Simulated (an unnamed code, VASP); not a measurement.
## GaP: VASP beside the unnamed code

Aim: how closely do two programs agree when they are given the same cell, functional and k mesh? The cell is taken from a series of runs on this material, whose earlier steps may have relaxed, scaled, displaced or heated it; both programs get it as it stands.

Main program and level: unnamed code; plane waves, with VASP 6.6.1 beside it; LDA.

## Step 1: The structure

It takes space group P6_3mc (No. 186, hexagonal). Conventional cell: a = 3.799 Å, b = 3.799 Å, c = 6.265 Å, α = 90.00°, β = 90.00°, γ = 120.00°. Nearest to Ga lie 4 P at 2.33 to 2.34 Å. Nearest to P lie 4 Ga at 2.33 to 2.34 Å. Farther neighbours are not listed.

## Step 2: VASP: relaxation of cell and atoms, LDA

The relaxed volume is the usual yardstick between codes: in a stiff, nearly cubic crystal its relative difference is about their pressure difference at one cell divided by the bulk modulus.

Lines of VASP's logs that name or quote its potential files are left out.

The input, INCAR:

```
SYSTEM = GaP
PREC = Accurate
ENCUT = 500
EDIFF = 1E-07
NELM = 120
ISMEAR = 0
SIGMA = 0.01
LREAL = .FALSE.
ALGO = Normal
GGA = CA
NBANDS = 24
LORBIT = 11
LWAVE = .FALSE.
LCHARG = .FALSE.
ISIF = 3
IBRION = 2
NSW = 80
EDIFFG = -0.005
LASPH = .TRUE.
GGA_COMPAT = .FALSE.
NELMIN = 4
EFERMI = MIDGAP
KPAR = 2
```

The input, POSCAR:

```
GaP
1.0
    3.7989950000      0.0000000000      0.0000000000
   -1.8994980000      3.2900270000      0.0000000000
    0.0000000000      0.0000000000      6.2650710000
Ga P
2 2
Direct
    0.6666668928      0.3333334346      0.5001076604
    0.3333333704      0.6666665654      0.0001077402
    0.6666668928      0.3333334346      0.8738924108
    0.3333333704      0.6666665654      0.3738923310
```

The input, KPOINTS:

```
Automatic mesh
0
Gamma
9 9 4
0 0 0
```

PAW data sets: Ga_d and P (LDA family, release 64).

The run is started by

```bash
$ mpirun -np 2 vasp_std
```

Numbers of over 12 decimals in the logs are rounded to 6 here.

The log of the run:

```text
[banner, memory and clock lines left out]
running    2 mpi-ranks, on    1 nodes
 distrk:  each k-point on    1 cores,    2 groups
 distr:  one band on    1 cores,    1 groups

 POSCAR found type information on POSCAR GaP
 POSCAR found :  2 types and       4 ions
 LDA part: xc-table for (Slater(with rela. corr.)+CA(PZ))
 , standard interpolation
 POSCAR, INCAR and KPOINTS ok, starting setup
 FFT: planning ... GRIDC
 FFT: planning ... GRID_SOFT
 FFT: planning ... GRID
 WAVECAR not read
 entering main loop
       N       E                     dE             d eps       ncg     rms          rms(c)
DAV:   1     0.238339190985E+03    0.23834E+03   -0.17254E+04  1752   0.220E+03
DAV:   2     0.458784575045E+01   -0.23375E+03   -0.22741E+03  1920   0.467E+02
DAV:   3    -0.207947938206E+02   -0.25383E+02   -0.25182E+02  2160   0.122E+02
DAV:   4    -0.215253623562E+02   -0.73057E+00   -0.72972E+00  2144   0.225E+01
DAV:   5    -0.215445809513E+02   -0.19219E-01   -0.19215E-01  2280   0.315E+00    0.639E+00
DAV:   6    -0.209775904829E+02    0.56699E+00   -0.98767E-01  2480   0.142E+01    0.387E+00
DAV:   7    -0.208785701914E+02    0.99020E-01   -0.42574E-01  2104   0.353E+00    0.140E+00
DAV:   8    -0.208715977980E+02    0.69724E-02   -0.69352E-02  2272   0.340E+00    0.239E-01
DAV:   9    -0.208709742646E+02    0.62353E-03   -0.93807E-03  2200   0.182E+00    0.767E-02
DAV:  10    -0.208709174912E+02    0.56773E-04   -0.10620E-03  2448   0.401E-01    0.324E-02
DAV:  11    -0.208709480363E+02   -0.30545E-04   -0.17832E-04  2712   0.132E-01    0.286E-02
DAV:  12    -0.208709411976E+02    0.68387E-05   -0.26513E-05  2136   0.526E-02    0.225E-02
DAV:  13    -0.208709413187E+02   -0.12116E-06   -0.11926E-06  2416   0.742E-03    0.221E-02
DAV:  14    -0.208709416565E+02   -0.33780E-06   -0.46404E-08  1360   0.178E-03    0.242E-02
DAV:  15    -0.208709384826E+02    0.31739E-05   -0.19795E-05  2416   0.436E-02    0.138E-02
DAV:  16    -0.208709384246E+02    0.58013E-07   -0.14053E-06  1944   0.759E-03    0.104E-02
DAV:  17    -0.208709383552E+02    0.69365E-07   -0.69377E-08  1152   0.191E-03
   1 F= -.20870938E+02 E0= -.20870938E+02  d E =-.208709E+02
 curvature:   0.00 expect dE= 0.000E+00 dE for cont linesearch  0.000E+00
 trial: gam= 0.00000 g(F)=  0.123E-06 g(S)=  0.731E-04 ort = 0.000E+00 (trialstep = 0.100E+01)
 search vector abs. value=  0.732E-04
 bond charge predicted
       N       E                     dE             d eps       ncg     rms          rms(c)
DAV:   1    -0.208717591469E+02   -0.82072E-03   -0.11040E-02  2288   0.173E+00    0.164E-01
DAV:   2    -0.208711439935E+02    0.61515E-03   -0.14308E-03  2320   0.683E-01    0.771E-02
DAV:   3    -0.208709771795E+02    0.16681E-03   -0.22771E-04  2448   0.239E-01    0.148E-02
DAV:   4    -0.208709640015E+02    0.13178E-04   -0.29121E-05  2048   0.642E-02    0.605E-03
DAV:   5    -0.208709615588E+02    0.24427E-05   -0.20210E-06  2432   0.152E-02    0.143E-03
DAV:   6    -0.208709614575E+02    0.10136E-06   -0.26976E-07  1440   0.650E-03    0.404E-04
DAV:   7    -0.208709614578E+02   -0.39017E-09   -0.30219E-08   944   0.182E-03
   2 F= -.20870961E+02 E0= -.20870961E+02  d E =-.231026E-04
 trial-energy change:   -0.000023  1 .order   -0.000019   -0.000073    0.000034
 step:   0.7217(harm=  0.6803)  dis= 0.00003  next Energy=   -20.870966 (dE=-0.278E-04)
 bond charge predicted
       N       E                     dE             d eps       ncg     rms          rms(c)
DAV:   1    -0.208710285858E+02   -0.67128E-04   -0.85284E-04  2280   0.480E-01    0.458E-02
DAV:   2    -0.208709807921E+02    0.47794E-04   -0.11083E-04  2312   0.191E-01    0.214E-02
DAV:   3    -0.208709679249E+02    0.12867E-04   -0.17513E-05  2440   0.661E-02    0.413E-03
DAV:   4    -0.208709669161E+02    0.10088E-05   -0.22210E-06  2040   0.177E-02    0.169E-03
DAV:   5    -0.208709667293E+02    0.18679E-06   -0.12378E-07   936   0.422E-03    0.374E-04
DAV:   6    -0.208709667247E+02    0.45866E-08   -0.42967E-08   888   0.255E-03
   3 F= -.20870967E+02 E0= -.20870967E+02  d E =-.283695E-04
 curvature:  -0.33 expect dE=-0.531E-07 dE for cont linesearch -0.301E-07
 trial: gam= 0.00000 g(F)=  0.257E-07 g(S)=  0.133E-06 ort =-0.257E-05 (trialstep = 0.944E+00)
 search vector abs. value=  0.159E-06
 reached required accuracy - stopping structural energy minimisation
```

Hardware: 2 MPI ranks of Intel Xeon Platinum 8559C (Emerald Rapids), shared host.

Parts of OUTCAR (step 2):

```text
ion  position               nearest neighbor table
   1  0.667  0.333  0.500-   4 2.33   4 2.33   4 2.33   3 2.34
   2  0.333  0.667  0.000-   3 2.33   3 2.33   3 2.33   4 2.34
   3  0.667  0.333  0.874-   2 2.33   2 2.33   2 2.33   1 2.34
   4  0.333  0.667  0.374-   1 2.33   1 2.33   1 2.33   2 2.34

  LATTYP: Found a hexagonal cell.
 ALAT       =     3.7989950000
 C/A-ratio  =     1.6491390486

 Subroutine GETGRP returns: Found 12 space group operations
 (whereof  6 operations were pure point group operations)

The static configuration has the point symmetry C_3v.
 The point group associated with its full space group is C_6v.

 Found     36 irreducible k-points:

   k-points           NKPTS =     36   k-points in BZ     NKDIM =     36   number of bands    NBANDS=     24

   dimension x,y,z NGX =    28 NGY =   28 NGZ =   48
   dimension x,y,z NGXF=    56 NGYF=   56 NGZF=   96

   ENCUT  =  500.0 eV  36.75 Ry    6.06 a.u.   6.93  6.93 11.42*2*pi/ulx,y,z

   NELECT =      36.0000    total number of electrons

 k-points in reciprocal lattice and weights: Automatic mesh
   0.00000000  0.00000000  0.00000000       0.003
   0.11111111 -0.00000000  0.00000000       0.019
   0.22222222  0.00000000  0.00000000       0.019
   0.33333333 -0.00000000  0.00000000       0.019
   0.44444444  0.00000000  0.00000000       0.019
   0.11111111  0.11111111  0.00000000       0.019
   0.22222222  0.11111111  0.00000000       0.037
   0.33333333  0.11111111  0.00000000       0.037
   0.44444444  0.11111111  0.00000000       0.019
[...]
0.33333333  0.22222222  0.50000000       0.037
   0.33333333  0.33333333  0.50000000       0.006

 average (electrostatic) potential at core
       1 -66.2750       2 -66.2750       3 -84.3139       4 -84.3139

 E-fermi :   5.5974

 k-point     1 :       0.0000    0.0000    0.0000
  band No.  band energies     occupation
    ...
     14       3.6383      2.00000
     15       3.6384      2.00000
     16       4.7465      2.00000
     17       4.9485      2.00000
     18       4.9485      2.00000
     19       6.2464      0.00000
     20       6.8599      0.00000
     21       8.4760      0.00000
     22       8.4761      0.00000
     23       8.8725      0.00000
    ...

 k-point     2 :       0.1111   -0.0000    0.0000
  band No.  band energies     occupation
    ...
     14       2.5877      2.00000
     15       3.3663      2.00000
     16       3.8520      2.00000
     17       4.5716      2.00000
     18       4.7691      2.00000
     19       7.0112      0.00000
     20       7.4866      0.00000
     21       8.4154      0.00000
     22       8.7986      0.00000
     23       9.2299      0.00000
    ...

 k-point     3 :       0.2222    0.0000    0.0000
  band No.  band energies     occupation
    ...
     14       1.0787      2.00000
     15       2.1460      2.00000
     16       2.8269      2.00000
     17       4.0157      2.00000
     18       4.3487      2.00000
     19       6.9148      0.00000
     20       7.9759      0.00000
     21       9.2023      0.00000
     22       9.3685      0.00000
     23       9.4207      0.00000
    ...

  Total       -0.0023346     -0.0023346     -0.0003511      0.0000000     -0.0000000      0.0000000
  in kB       -0.0477103     -0.0477103     -0.0071746      0.0000000     -0.0000000      0.0000000
  external PRESSURE =      -0.0341984 kB  Pullay stress =       0.0000000 kB

  energy-cutoff  :      500.00
  volume of cell :       78.40
      direct lattice vectors                 reciprocal lattice vectors
     3.800415086 -0.000000000  0.000000000     0.263129152  0.151917689  0.000000000
    -1.900208043  3.291256831  0.000000000     0.000000000  0.303835298  0.000000000
     0.000000000  0.000000000  6.267727093     0.000000000  0.000000000  0.159547470

 POSITION                                       TOTAL-FORCE (eV/Angst)
 -----------------------------------------------------------------------------------
      1.90021      1.09709      3.13457        -0.000000      0.000000      0.000365
     -0.00000      2.19417      0.00070         0.000000     -0.000000      0.000365
      1.90021      1.09709      5.47729        -0.000000     -0.000000     -0.000365
     -0.00000      2.19417      2.34343         0.000000      0.000000     -0.000365
 -----------------------------------------------------------------------------------
    total drift:                               -0.000343     -0.000171      0.000612

  FREE ENERGIE OF THE ION-ELECTRON SYSTEM (eV)
  ---------------------------------------------------
  free  energy   TOTEN  =       -20.8709667247 eV

  energy  without entropy=      -20.8709667247  energy(sigma->0) =      -20.87096672

 reached required accuracy - stopping structural energy minimisation

 total charge
# of ion       s       p       d       tot
------------------------------------------
    1        0.876   0.894  10.018  11.787
    2        0.876   0.894  10.018  11.787
    3        1.022   1.535   0.000   2.557
    4        1.022   1.535   0.000   2.557
--------------------------------------------------
tot          3.795   4.858  20.036  28.688

[... 3 further parts left out ...]
```

CONTCAR:

```
GaP
   1.00000000000000
     3.8004150858085515   -0.0000000002158169    0.0000000000000000
    -1.9002080432780812    3.2912568314145187    0.0000000000000000
     0.0000000000000000    0.0000000000000000    6.2677270932640194
  Ga              P
     2     2
Direct
     0.6666668928000021    0.3333334346000001    0.5001120972503594
     0.3333333703999983    0.6666665653999999    0.0001121770503625
     0.6666668928000021    0.3333334346000001    0.8738879739496417
     0.3333333703999983    0.6666665653999999    0.3738878941496386
```

(Part 1 of 2 ends here.)

[Lines on the potential files, build, host, timing and source positions are cut from VASP's logs without a mark.]

[Logs are printed without paths, hosts, clocks, repeated set-up lines and the standing remarks that a program may print on its own settings, such as how far it seeks lower states.]

[Hosts, paths, dates, database ids (printed as entryN), source tags and the programs' standing remarks are cut or masked in the printed files.]

[VASP runs that did not converge can be left out without a line of their own.]
